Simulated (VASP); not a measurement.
# LuSi2 (P6/mmm) in VASP: further runs

LuSi2 is run at these levels: PBEsol; tasks: single point.

Everything below comes from runs of VASP 6.6.1. Logs are shortened: lines on timing, memory, paths and dates and some standing lists are left out, and cuts for length are marked.

## (1) The cell of the first run

Symmetry: P6/mmm, No. 191, hexagonal system. The conventional cell has a = 3.788 Å, b = 3.788 Å, c = 4.050 Å, α = 90.00°, β = 90.00°, γ = 120.00°. Lu (site symmetry 6/mmm) has 12 Si at 2.98 Å and 8 Lu at 3.79 to 4.05 Å within 4.1 Å. Si (site symmetry -6m2) has 3 Si at 2.19 Å and 6 Lu at 2.98 Å within 3.0 Å.

## (2) Single point, PBEsol (equal xx and yy strain of +1 %)

INCAR reads:

```
SYSTEM = LuSi2
PREC = Accurate ; ENCUT = 520
EDIFF = 1E-7 ; ISMEAR = -1
SIGMA = 0.05 ; LREAL = .False.
LASPH = .True. ; NELM = 100
ALGO = Normal ; ISIF = 2
LWAVE = .False. ; LCHARG = .False.
GGA = PS ; NBANDS = 24
```

KPOINTS reads:

```
regular mesh
0
Gamma
  13 13 10
  0 0 0
```

POSCAR reads:

```
LuSi2
1.0
    3.7875020712      0.0000000000      0.0000000000
   -1.8937510356      3.2800730105      0.0000000000
    0.0000000000      0.0000000000      4.0500000000
Lu Si
1 2
Direct
    0.0000000000      0.0000000000      0.0000000000
    0.3333333333      0.6666666667      0.5000000000
    0.6666666667      0.3333333333      0.5000000000
```

Potentials or basis: VASP PAW PBE potentials, release 64 (Lu, Si).

Launch:

```bash
cat potpaw_PBE.64/Lu/POTCAR potpaw_PBE.64/Si/POTCAR > POTCAR
mpirun -np 1 vasp_std > vasp.out
```

OUTCAR:

```text
SYSTEM = LuSi2
   PREC = Accurate
   ENCUT = 520
   EDIFF = 1E-7
   ISMEAR = -1
   LREAL = .False.
   LASPH = .True.
   NELM = 100
   ISIF = 2
   GGA = PS

 ion  position               nearest neighbor table
   1  0.000  0.000  0.000-   2 2.98   3 2.98   2 2.98   3 2.98   2 2.98   2 2.98   3 2.98   3 2.98
                             3 2.98   3 2.98   2 2.98   2 2.98
   2  0.333  0.667  0.500-   3 2.19   3 2.19   3 2.19   1 2.98   1 2.98   1 2.98   1 2.98   1 2.98
                             1 2.98
   3  0.667  0.333  0.500-   2 2.19   2 2.19   2 2.19   1 2.98   1 2.98   1 2.98   1 2.98   1 2.98
                             1 2.98

  LATTYP: Found a hexagonal cell.
 ALAT       =     3.7875020712
 C/A-ratio  =     1.0693063459

  Lattice vectors:

 A1 = (   3.7875020712,   0.0000000000,   0.0000000000)
 A2 = (  -1.8937510356,   3.2800730105,   0.0000000000)
 A3 = (   0.0000000000,   0.0000000000,   4.0500000000)

Analysis of symmetry for initial positions (statically):
=====================================================================
 Subroutine PRICEL returns:
 Original cell was already a primitive cell.

 Routine SETGRP: Setting up the symmetry group for a
 hexagonal supercell.

 Subroutine GETGRP returns: Found 24 space group operations
 (whereof 24 operations were pure point group operations)
 out of a pool of 24 trial point group operations.

The static configuration has the point symmetry D_6h.

Analysis of symmetry for dynamics (positions and initial velocities):
=====================================================================
 Subroutine PRICEL returns:
 Original cell was already a primitive cell.

 Routine SETGRP: Setting up the symmetry group for a
 hexagonal supercell.

 Subroutine GETGRP returns: Found 24 space group operations
 (whereof 24 operations were pure point group operations)
 out of a pool of 24 trial point group operations.

The dynamic configuration has the point symmetry D_6h.

 Subroutine INISYM returns: Found 24 space group operations
 (whereof 24 operations are pure point group operations),
 and found     1 'primitive' translations

----------------------------------------------------------------------------------------

                                     Primitive cell

  volume of cell :      50.3143

  direct lattice vectors                    reciprocal lattice vectors
     3.787502071  0.000000000  0.000000000     0.264026258  0.152435631  0.000000000
    -1.893751036  3.280073011  0.000000000     0.000000000  0.304871263  0.000000000
     0.000000000  0.000000000  4.050000000     0.000000000  0.000000000  0.246913580

  length of vectors
     3.787502071  3.787502071  4.050000000     0.304871263  0.304871263  0.246913580

  position of ions in fractional coordinates (direct lattice)
     0.000000000  0.000000000  0.000000000
     0.333333333  0.666666667  0.500000000
     0.666666667  0.333333333  0.500000000

  ion indices of the primitive-cell ions
   primitive index   ion index
                 1           1
                 2           2
                 3           3

----------------------------------------------------------------------------------------

 KPOINTS: regular mesh

Automatic generation of k-mesh.
 Grid dimensions read from file:
 generate k-points for:   13   13   10

 Generating k-lattice:

  Cartesian coordinates                     Fractional coordinates (reciprocal lattice)
     0.020309712  0.011725818  0.000000000     0.076923077 -0.000000000  0.000000000
     0.000000000  0.023451636  0.000000000     0.000000000  0.076923077  0.000000000
     0.000000000  0.000000000  0.024691358     0.000000000  0.000000000  0.100000000

  Length of vectors
     0.023451636  0.023451636  0.024691358

  Shift w.r.t. Gamma in fractional coordinates (k-lattice)
     0.000000000  0.000000000  0.000000000

 Subroutine IBZKPT returns following result:
 ===========================================

 Found    126 irreducible k-points:

 Following reciprocal coordinates:
            Coordinates               Weight
  0.000000  0.000000  0.000000      1.000000
  0.076923  0.000000  0.000000      6.000000
  0.153846 -0.000000  0.000000      6.000000
  0.230769  0.000000  0.000000      6.000000
  0.307692 -0.000000  0.000000      6.000000
  0.384615 -0.000000  0.000000      6.000000
[... 16 lines left out ...]
  0.076923  0.000000  0.100000     12.000000
  0.153846 -0.000000  0.100000     12.000000
 [... further k-points ...]
   k-points           NKPTS =    126   k-points in BZ     NKDIM =    126   number of bands    NBANDS=     24
   number of dos      NEDOS =    301   number of ions     NIONS =      3
   total plane-waves  NPLWV =  23520
   dimension x,y,z NGX =    28 NGY =   28 NGZ =   30
   dimension x,y,z NGXF=    56 NGYF=   56 NGZF=   60
   ions per type =               1   2
   NGX,Y,Z   is equivalent  to a cutoff of  12.29, 12.29, 12.31 a.u.
   NGXF,Y,Z  is equivalent  to a cutoff of  24.58, 24.58, 24.63 a.u.
 SYSTEM =  LuSi2
   PREC   = accura    normal or accurate (medium, high low for compatibility)
   ISTART =      0    job   : 0-new  1-cont  2-samecut
   ICHARG =      2    charge: 1-file 2-atom 10-const
   ISPIN  =      1    spin polarized calculation?
   LNONCOLLINEAR =      F non collinear calculations
   LSORBIT =      F    spin-orbit coupling
   LASPH  =      T    aspherical Exc in radial PAW
   ENCUT  =  520.0 eV  38.22 Ry    6.18 a.u.   7.04  7.04  7.53*2*pi/ulx,y,z
   NELM   =    100;   NELMIN=  2; NELMDL= -5     # of ELM steps
   EDIFF  = 0.1E-06   stopping-criterion for ELM
   LREAL  =      F    real-space projection
   EDIFFG = 0.1E-05   stopping-criterion for IOM
   NSW    =      0    number of steps for IOM
   IBRION =     -1    ionic relax: 0-MD 1-quasi-New 2-CG
   NFREE  =      0    steps in history (QN), initial steepest desc. (CG)
   ISIF   =      2    stress and relaxation
   ISYM   =      2    0-nonsym 1-usesym 2-fastsym
   POTIM  = 0.5000    time-step for ionic-motion
   TEBEG  =    0.0;   TEEND  =   0.0 temperature during run
   PSTRESS=    0.0 pullay stress
   NELECT =      33.0000    total number of electrons
   NUPDOWN=      -1.0000    fix difference up-down
   EMIN   =  10.00;   EMAX   =-10.00  energy-range for DOS
   EFERMI =   0.00;   METHOD = LEGACY
   ISMEAR =    -1;   SIGMA  =   0.05  broadening in eV -4-tet -1-fermi 0-gaus
   EFERMI_NEDOS =   21; number of points for ismear=-14 and -15
   IALGO  =     38    algorithm
   IMIX   =      4    mixing-type and parameters
     AMIX     =   0.40;   BMIX     =  1.00
     AMIX_MAG =   1.60;   BMIX_MAG =  1.00
  volume/ion in A,a.u.               =      16.77       113.18
  Fermi-wavevector in a.u.,A,eV,Ry     =   1.422380  2.687909 27.526834  2.023165
  Thomas-Fermi vector in A             =   2.543090
   LORBIT       =      0    0 simple, 1 ext, 2 COOP (PROOUT), +10 PAW based schemes
   GGA     = PS    functional components
   LHFCALC =     F    Hartree Fock is set to
   AEXX    =    0.0000 exact exchange contribution
   IVDW    =     0    specifies the selected vdW correction
   LEPSILON=     F    determine dielectric tensor
   LRPA    =     F    only Hartree local field effects (RPA)
 non-spin polarized calculation
  energy-cutoff  :      520.00
  volume of cell :       50.31
 maximum number of plane-waves:      1371
   NGX = 15   NGY = 15   NGZ = 15

 number of electron      33.0000005 magnetization

 Free energy of the ion-electron system (eV)
  ---------------------------------------------------
  ext. energy  EPLUGINS =         0.00000000
  ---------------------------------------------------
  free energy    TOTEN  =       -17.53875539 eV

  energy without entropy =      -17.52388030  energy(sigma->0) =      -17.53131784

 E-fermi :   7.5532     XC(G=0): -11.6256

 val. band max:        7.5517992350   @ k =   0.0000   0.0000   0.2000
 cond. band min:       7.5556105122   @ k =   0.1538  -0.0000   0.0000
 fundamental gap:      0.0038112772
 Fermi energy:         7.5531988018

 k-point     1 :       0.0000    0.0000    0.0000
  band No.  band energies     occupation
      1     -48.8086      2.00000
      2     -19.5404      2.00000
      3     -19.4404      2.00000
      4     -19.4404      2.00000
      5      -5.8962      2.00000
      6       2.2753      2.00000
[... 16 lines left out ...]
     23      11.2871      0.00000
     24      11.3532      0.00000

 k-point     2 :       0.0769    0.0000    0.0000
  band No.  band energies     occupation
      1     -48.8082      2.00000
      2     -19.5387      2.00000
      3     -19.4513      2.00000
      4     -19.4429      2.00000
      5      -5.8099      2.00000
      6       2.2796      2.00000
[... 16 lines left out ...]
     23      11.4563      0.00000
     24      11.9090      0.00000

 k-point     3 :       0.1538   -0.0000    0.0000
  band No.  band energies     occupation
      1     -48.8073      2.00000
      2     -19.5340      2.00000
      3     -19.4812      2.00000
      4     -19.4497      2.00000
      5      -5.5538      2.00000
      6       2.1786      2.00000
[... 16 lines left out ...]
     23      11.9475      0.00000
     24      12.6271      0.00000

 k-point     4 :       0.2308    0.0000    0.0000
  band No.  band energies     occupation
      1     -48.8061      2.00000
      2     -19.5273      2.00000
      3     -19.5230      2.00000
      4     -19.4594      2.00000
      5      -5.1367      2.00000
      6       1.3087      2.00000
[... 16 lines left out ...]
     23      12.7180      0.00000
     24      12.8468      0.00000

 k-point     5 :       0.3077   -0.0000    0.0000
  band No.  band energies     occupation
      1     -48.8047      2.00000
      2     -19.5667      2.00000
      3     -19.5201      2.00000
      4     -19.4696      2.00000
      5      -4.5724      2.00000
      6       0.1784      2.00000
[... 16 lines left out ...]
     23      13.5389      0.00000
     24      13.7093      0.00000

 k-point     6 :       0.3846   -0.0000    0.0000
  band No.  band energies     occupation
      1     -48.8036      2.00000
      2     -19.6025      2.00000
      3     -19.5142      2.00000
      4     -19.4780      2.00000
      5      -3.8840      2.00000
      6      -0.9097      2.00000
[... 16 lines left out ...]
     23      14.4972      0.00000
     24      14.8315      0.00000
[... 379 lines left out ...]
 k-point    21 :       0.3077    0.3077    0.0000
  band No.  band energies     occupation
      1     -48.8022      2.00000
      2     -19.5816      2.00000
      3     -19.5537      2.00000
      4     -19.5071      2.00000
      5      -2.3764      2.00000
      6      -1.7063      2.00000
[... 16 lines left out ...]
     23      13.8890      0.00000
     24      14.2938      0.00000

 k-point    22 :       0.0000    0.0000    0.1000
  band No.  band energies     occupation
      1     -48.8085      2.00000
      2     -19.5495      2.00000
      3     -19.4398      2.00000
      4     -19.4398      2.00000
      5      -5.8145      2.00000
      6       2.2524      2.00000
[... 16 lines left out ...]
     23      11.0013      0.00000
     24      11.6782      0.00000

 k-point    23 :       0.0769    0.0000    0.1000
  band No.  band energies     occupation
      1     -48.8081      2.00000
      2     -19.5477      2.00000
      3     -19.4506      2.00000
      4     -19.4422      2.00000
      5      -5.7301      2.00000
      6       2.2582      2.00000
[... 16 lines left out ...]
     23      11.0370      0.00000
     24      12.2775      0.00000

 k-point    24 :       0.1538   -0.0000    0.1000
  band No.  band energies     occupation
      1     -48.8072      2.00000
      2     -19.5427      2.00000
      3     -19.4803      2.00000
      4     -19.4491      2.00000
      5      -5.4798      2.00000
      6       2.1701      2.00000
[... 16 lines left out ...]
     23      11.5426      0.00000
     24      12.6608      0.00000

 [... further k-points ...]
[... 5 lines left out ...]
  --------------------------------------------------------------------------------------
  -------------------------------------------------------------------------------------
  Total        5.5720997      5.5720997     -1.6791833      0.0000000     -0.0000000      0.0000000
  in kB      177.4344910    177.4344910    -53.4708716      0.0000000     -0.0000000      0.0000000
  external PRESSURE =     100.4660368 kB  Pullay stress =       0.0000000 kB

 VOLUME and BASIS-vectors are now :
 -----------------------------------------------------------------------------
  energy-cutoff  :      520.00
  volume of cell :       50.31
      direct lattice vectors                 reciprocal lattice vectors
     3.787502071  0.000000000  0.000000000     0.264026258  0.152435631  0.000000000
    -1.893751036  3.280073011  0.000000000     0.000000000  0.304871263  0.000000000
     0.000000000  0.000000000  4.050000000     0.000000000  0.000000000  0.246913580

 POSITION                                       TOTAL-FORCE (eV/Angst)
 -----------------------------------------------------------------------------------
      0.00000      0.00000      0.00000        -0.000000      0.000000      0.000000
     -0.00000      2.18672      2.02500         0.000000      0.000000      0.000000
      1.89375      1.09336      2.02500        -0.000000     -0.000000      0.000000
 -----------------------------------------------------------------------------------
    total drift:                               -0.000000      0.000000      0.000000

  FREE ENERGIE OF THE ION-ELECTRON SYSTEM (eV)
  ---------------------------------------------------
  free  energy   TOTEN  =       -17.5387553860 eV

  energy  without entropy=      -17.5238803014  energy(sigma->0) =      -17.53131784
```

It took 2.5 min on 1 thread of AMD EPYC 9755, shared host; peak memory 0.25 GiB.

What came out:

```
Free energy            : -17.5388 eV
Pressure               : 10.0 GPa
Band gap on the k mesh : zero (an odd number of electrons rules out a gap without spin polarisation)
```

Caveat: the cell differs from its parent crystal (equal xx and yy strain of +1 %); the stress differs along the axes, from -5 to 18 GPa; the PAW data sets were made with another functional, which shifts forces and pressure a little; spin-orbit coupling is left out, which moves the levels of the heavy elements.

## (3) Single point, PBEsol (equal xx and yy strain of +2 %)

INCAR reads:

```
  PREC = Accurate
  ENCUT = 520
  EDIFF = 1E-6
  ISMEAR = -1
  SIGMA = 0.05
  LREAL = False
  LASPH = True
  NELM = 100
  ALGO = Normal
  ISIF = 2
  LWAVE = False
  LCHARG = False
  GGA = PS
  NBANDS = 24
```

KPOINTS reads:

```
regular mesh
0
Gamma
  13 13 10
```

POSCAR reads:

```
LuSi2
1.0
    3.8250020917      0.0000000000      0.0000000000
   -1.9125010458      3.3125489809      0.0000000000
    0.0000000000      0.0000000000      4.0500000000
Lu Si
1 2
Direct
    0.0000000000      0.0000000000      0.0000000000
    0.3333333333      0.6666666667      0.5000000000
    0.6666666667      0.3333333333      0.5000000000
```

Potentials or basis: VASP PAW PBE potentials, release 64 (Lu, Si).

Launch:

```bash
cat potpaw_PBE.64/Lu/POTCAR potpaw_PBE.64/Si/POTCAR > POTCAR
mpirun -np 1 vasp_std > vasp.out
```

OUTCAR:

```text
PREC = Accurate
   ENCUT = 520
   EDIFF = 1E-6
   ISMEAR = -1
   LREAL = False
   LASPH = True
   NELM = 100
   ISIF = 2
   GGA = PS

 ion  position               nearest neighbor table
   1  0.000  0.000  0.000-   2 3.00   3 3.00   2 3.00   3 3.00   2 3.00   2 3.00   3 3.00   3 3.00
                             3 3.00   3 3.00   2 3.00   2 3.00
   2  0.333  0.667  0.500-   3 2.21   3 2.21   3 2.21   1 3.00   1 3.00   1 3.00   1 3.00   1 3.00
                             1 3.00
   3  0.667  0.333  0.500-   2 2.21   2 2.21   2 2.21   1 3.00   1 3.00   1 3.00   1 3.00   1 3.00
                             1 3.00

[... 839 lines left out ...]

 [... further k-points ...]
[... 5 lines left out ...]
  --------------------------------------------------------------------------------------
  -------------------------------------------------------------------------------------
  Total        4.2990592      4.2990592     -1.9978072      0.0000000      0.0000000     -0.0000000
  in kB      134.2254911    134.2254911    -62.3756591      0.0000000      0.0000000     -0.0000000
  external PRESSURE =      68.6917743 kB  Pullay stress =       0.0000000 kB

 VOLUME and BASIS-vectors are now :
 -----------------------------------------------------------------------------
  energy-cutoff  :      520.00
  volume of cell :       51.32
      direct lattice vectors                 reciprocal lattice vectors
     3.825002092  0.000000000  0.000000000     0.261437766  0.150941164  0.000000000
    -1.912501046  3.312548981  0.000000000     0.000000000  0.301882329  0.000000000
     0.000000000  0.000000000  4.050000000     0.000000000  0.000000000  0.246913580

 POSITION                                       TOTAL-FORCE (eV/Angst)
 -----------------------------------------------------------------------------------
      0.00000      0.00000      0.00000         0.000000      0.000000      0.000000
     -0.00000      2.20837      2.02500         0.000000      0.000000      0.000000
      1.91250      1.10418      2.02500        -0.000000     -0.000000      0.000000
 -----------------------------------------------------------------------------------
    total drift:                               -0.000000      0.000000      0.000000

  FREE ENERGIE OF THE ION-ELECTRON SYSTEM (eV)
  ---------------------------------------------------
  free  energy   TOTEN  =       -17.6361665392 eV

  energy  without entropy=      -17.6218499392  energy(sigma->0) =      -17.62900824
```

stdout:

```text
POSCAR found type information on POSCAR LuSi
 POSCAR found :  2 types and       3 ions
 scaLAPACK will be used
 -----------------------------------------------------------------------------
|                                                                             |
|                                                                             |
|     You enforced a specific xc type in the INCAR file but a different       |
|     I HOPE YOU KNOW WHAT YOU ARE DOING!                                     |
|                                                                             |
 -----------------------------------------------------------------------------

 LDA part: xc-table for (Slater+PW92), standard interpolation
 POSCAR, INCAR and KPOINTS ok, starting setup
 FFT: planning ... GRIDC
 FFT: planning ... GRID_SOFT
 FFT: planning ... GRID
 WAVECAR not read
 entering main loop
```

Wall time 2.3 min (1 thread of AMD EPYC 9755, shared host); peak memory 0.26 GiB.

What came out:

- Free energy: -17.6362 eV
- Pressure: 6.9 GPa
- Band gap on the k mesh: zero (an odd number of electrons rules out a gap without spin polarisation)

Caveat: the cell differs from its parent crystal (equal xx and yy strain of +2 %); the stress differs along the axes, from -6 to 13 GPa; the PAW data sets were made with another functional, which shifts forces and pressure a little; spin-orbit coupling is left out, which moves the levels of the heavy elements.

The gap in the log of VASP goes by the Fermi energy; the results here count the filled bands.